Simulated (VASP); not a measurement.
# NaGa3 (P1) in VASP: single point with PBEsol

Aim: the single point of NaGa3 with PBEsol.

Everything below comes from runs of VASP 6.6.1. Logs are shortened: lines on timing, memory, paths and dates and some standing lists are left out, and cuts for length are marked.

## 1. The cell of the first run

The typed cell holds 4 atoms: a = 4.275 Å, b = 4.266 Å, c = 4.245 Å, α = 89.34°, β = 89.05°, γ = 89.23°.

## 2. Single point, PBEsol

The input, INCAR:

```
PREC = Accurate
ENCUT = 1130
EDIFF = 1E-6
ISMEAR = 0
SIGMA = 0.1
LREAL = False
LASPH = True
NELM = 120
ALGO = Normal
ISIF = 2
LWAVE = False
LCHARG = True
GGA = PS
LELF = True
LVHAR = True
NBANDS = 32
GGA_COMPAT = False
```

The input, KPOINTS:

```
Automatic mesh
0
Gamma
  1 1 1
```

The input, POSCAR:

```
NaGa3
1.0
    4.2747805892      0.0286217438      0.0351178703
    0.0286217438      4.2662141761      0.0242738416
    0.0351178703      0.0242738416      4.2450394478
Na Ga
1 3
Direct
   -0.0033306793      0.0005115168     -0.0085432131
   -0.0027186798      0.5136867061      0.4886838239
    0.5287761709     -0.0041194994      0.5341298032
    0.4713107996      0.5022267995     -0.0055422493
```

Potentials or basis: VASP PAW PBE potentials, release 64 (Na_sv, Ga_d).

Command:

```
cat potpaw_PBE.64/Na_sv/POTCAR potpaw_PBE.64/Ga_d/POTCAR > POTCAR
mpirun -np 1 vasp_gam > vasp.out
```

OUTCAR:

```text
PREC = Accurate
   ENCUT = 1130
   EDIFF = 1E-6
   ISMEAR = 0
   LREAL = False
   LASPH = True
   NELM = 120
   ISIF = 2
   GGA = PS

 ion  position               nearest neighbor table
   1  0.997  0.001  0.991-
   2  0.997  0.514  0.489-   3 2.86   4 2.89
   3  0.529  0.996  0.534-   2 2.86   4 2.87
   4  0.471  0.502  0.994-   3 2.87   2 2.89

  LATTYP: Found a triclinic cell.
 ALAT       =     4.2452541028
 B/A-ratio  =     1.4095879471
 C/A-ratio  =     1.0070117232
 COS(alpha) =     0.0021336149
 COS(beta)  =     0.0165243346
 COS(gamma) =     0.7012549546

  Lattice vectors:

 A1 = (   0.0351178703,   0.0242738416,   4.2450394478)
 A2 = (   0.0064961265,  -4.2419403345,   4.2207656062)
 A3 = (   4.2747805892,   0.0286217438,   0.0351178703)

Analysis of symmetry for initial positions (statically):
=====================================================================
 Subroutine PRICEL returns:
 Original cell was already a primitive cell.

 Routine SETGRP: Setting up the symmetry group for a
 triclinic supercell.

 Subroutine GETGRP returns: Found  1 space group operations
 (whereof  1 operations were pure point group operations)
 out of a pool of  2 trial point group operations.

The static configuration has the point symmetry C_1 .

Analysis of symmetry for dynamics (positions and initial velocities):
=====================================================================
 Subroutine PRICEL returns:
 Original cell was already a primitive cell.

 Routine SETGRP: Setting up the symmetry group for a
 triclinic supercell.

 Subroutine GETGRP returns: Found  1 space group operations
 (whereof  1 operations were pure point group operations)
 out of a pool of  2 trial point group operations.

The dynamic configuration has the point symmetry C_1 .

 Subroutine INISYM returns: Found  1 space group operations
 (whereof  1 operations are pure point group operations),
 and found     1 'primitive' translations

----------------------------------------------------------------------------------------

                                     Primitive cell

[... 63 lines left out ...]
   ICHARG =      2    charge: 1-file 2-atom 10-const
   ISPIN  =      1    spin polarized calculation?
   LNONCOLLINEAR =      F non collinear calculations
   LSORBIT =      F    spin-orbit coupling
   LASPH  =      T    aspherical Exc in radial PAW
   ENCUT  = 1130.0 eV  83.05 Ry    9.11 a.u.  11.72 11.69 11.64*2*pi/ulx,y,z
   NELM   =    120;   NELMIN=  2; NELMDL= -5     # of ELM steps
   EDIFF  = 0.1E-05   stopping-criterion for ELM
   LREAL  =      F    real-space projection
   EDIFFG = 0.1E-04   stopping-criterion for IOM
   NSW    =      0    number of steps for IOM
   IBRION =     -1    ionic relax: 0-MD 1-quasi-New 2-CG
   NFREE  =      0    steps in history (QN), initial steepest desc. (CG)
   ISIF   =      2    stress and relaxation
   ISYM   =      2    0-nonsym 1-usesym 2-fastsym
   POTIM  = 0.5000    time-step for ionic-motion
   TEBEG  =    0.0;   TEEND  =   0.0 temperature during run
   PSTRESS=    0.0 pullay stress
   NELECT =      48.0000    total number of electrons
   NUPDOWN=      -1.0000    fix difference up-down
   EMIN   =  10.00;   EMAX   =-10.00  energy-range for DOS
   EFERMI =   0.00;   METHOD = LEGACY
   ISMEAR =     0;   SIGMA  =   0.10  broadening in eV -4-tet -1-fermi 0-gaus
   EFERMI_NEDOS =   21; number of points for ismear=-14 and -15
   IALGO  =     38    algorithm
   IMIX   =      4    mixing-type and parameters
     AMIX     =   0.40;   BMIX     =  1.00
     AMIX_MAG =   1.60;   BMIX_MAG =  1.00
  volume/ion in A,a.u.               =      19.35       130.59
  Fermi-wavevector in a.u.,A,eV,Ry     =   1.396037  2.638127 26.516641  1.948918
  Thomas-Fermi vector in A             =   2.519430
   LORBIT       =      0    0 simple, 1 ext, 2 COOP (PROOUT), +10 PAW based schemes
   GGA     = PS    functional components
   LHFCALC =     F    Hartree Fock is set to
   AEXX    =    0.0000 exact exchange contribution
   IVDW    =     0    specifies the selected vdW correction
   LEPSILON=     F    determine dielectric tensor
   LRPA    =     F    only Hartree local field effects (RPA)
 non-spin polarized calculation
 Gauss-broadening in eV      SIGMA  =   0.10
  energy-cutoff  :     1130.00
  volume of cell :       77.41
 maximum number of plane-waves:      3354
 NGX is ok and might be reduce to    48
   NGX = 23   NGY = 23   NGZ = 23

 number of electron      48.0000002 magnetization

 Free energy of the ion-electron system (eV)
  ---------------------------------------------------
  ext. energy  EPLUGINS =         0.00000000
  ---------------------------------------------------
  free energy    TOTEN  =        -5.86346170 eV

  energy without entropy =       -5.73582665  energy(sigma->0) =       -5.79964418

 E-fermi :   3.2521     XC(G=0): -10.3063

 val. band max:        3.2520793280   @ k =   0.0000   0.0000   0.0000
 cond. band min:       7.5098769805   @ k =   0.0000   0.0000   0.0000
 fundamental gap:      4.2577976525
 Fermi energy:         3.2520894367

 k-point     1 :       0.0000    0.0000    0.0000
  band No.  band energies     occupation
      1     -47.7540      2.00000
      2     -19.8679      2.00000
      3     -19.8635      2.00000
      4     -19.8445      2.00000
      5     -10.0367      2.00000
      6     -10.0175      2.00000
[... 24 lines left out ...]
     31      11.9560      0.00000
     32      12.1958      0.00000

------------------------ aborting loop because EDIFF is reached ----------------------------------------

  FORCE on cell =-STRESS in cart. coord.  units (eV):
  Direction    XX          YY          ZZ          XY          YZ          ZX
  --------------------------------------------------------------------------------------
  -------------------------------------------------------------------------------------
  Total        6.7784738     12.9225375      4.0444109     -0.4779027     -0.2147913     -0.1092661
  in kB      140.3030712    267.4749134     83.7125413     -9.8917871     -4.4458214     -2.2616247
  external PRESSURE =     163.8301753 kB  Pullay stress =       0.0000000 kB

 VOLUME and BASIS-vectors are now :
 -----------------------------------------------------------------------------
  energy-cutoff  :     1130.00
  volume of cell :       77.41
      direct lattice vectors                 reciprocal lattice vectors
     4.274780589  0.028621744  0.035117870     0.233956397 -0.001558636 -0.001926535
     0.028621744  4.266214176  0.024273842    -0.001558636  0.234417869 -0.001327546
     0.035117870  0.024273842  4.245039448    -0.001926535 -0.001327546  0.235592600

 POSITION                                       TOTAL-FORCE (eV/Angst)
 -----------------------------------------------------------------------------------
      4.29538      0.05478      4.24379         0.053114      0.112779      0.229047
      4.29502      2.23190      2.12197        -0.038584     -0.298767     -0.576826
      2.30766      4.27674      2.31015         0.465384      0.269116      0.324830
      2.06405      2.18024      4.25025        -0.479914     -0.083128      0.022950
 -----------------------------------------------------------------------------------
    total drift:                                0.000276     -0.000602     -0.001116

  FREE ENERGIE OF THE ION-ELECTRON SYSTEM (eV)
  ---------------------------------------------------
  free  energy   TOTEN  =        -5.8634617041 eV

  energy  without entropy=       -5.7358266463  energy(sigma->0) =       -5.79964418
```

stdout:

```text
POSCAR found type information on POSCAR NaGa
 POSCAR found :  2 types and       4 ions
 scaLAPACK will be used
 -----------------------------------------------------------------------------
|                                                                             |
|                                                                             |
|     You enforced a specific xc type in the INCAR file but a different       |
|     I HOPE YOU KNOW WHAT YOU ARE DOING!                                     |
|                                                                             |
 -----------------------------------------------------------------------------

 LDA part: xc-table for (Slater+PW92), standard interpolation
 POSCAR, INCAR and KPOINTS ok, starting setup
 FFT: planning ... GRIDC
 FFT: planning ... GRID_SOFT
 FFT: planning ... GRID
 WAVECAR not read
 entering main loop
```

It took 14 s on 1 thread of Intel Xeon Platinum 8488C (Sapphire Rapids), shared host; peak memory 0.29 GiB.

What came out:

```yaml
Free_energy: -5.8635 eV
Pressure: 16.4 GPa
Largest_force: 0.651 eV/Å
```

Forces in eV/Å, atoms in the order of the input:
```
Na   0.053  0.113  0.229
Ga  -0.039 -0.299 -0.577
Ga   0.465  0.269  0.325
Ga  -0.480 -0.083  0.023
```

Stress tensor (GPa, compression positive):
```
14.03 -0.99 -0.23
-0.99 26.75 -0.44
-0.23 -0.44  8.37
```

Caveat: the k points lie up to 1.48 Å⁻¹ apart, too coarse for converged energies, forces and pressures; the PAW data sets were made with another functional, which shifts forces and pressure a little.
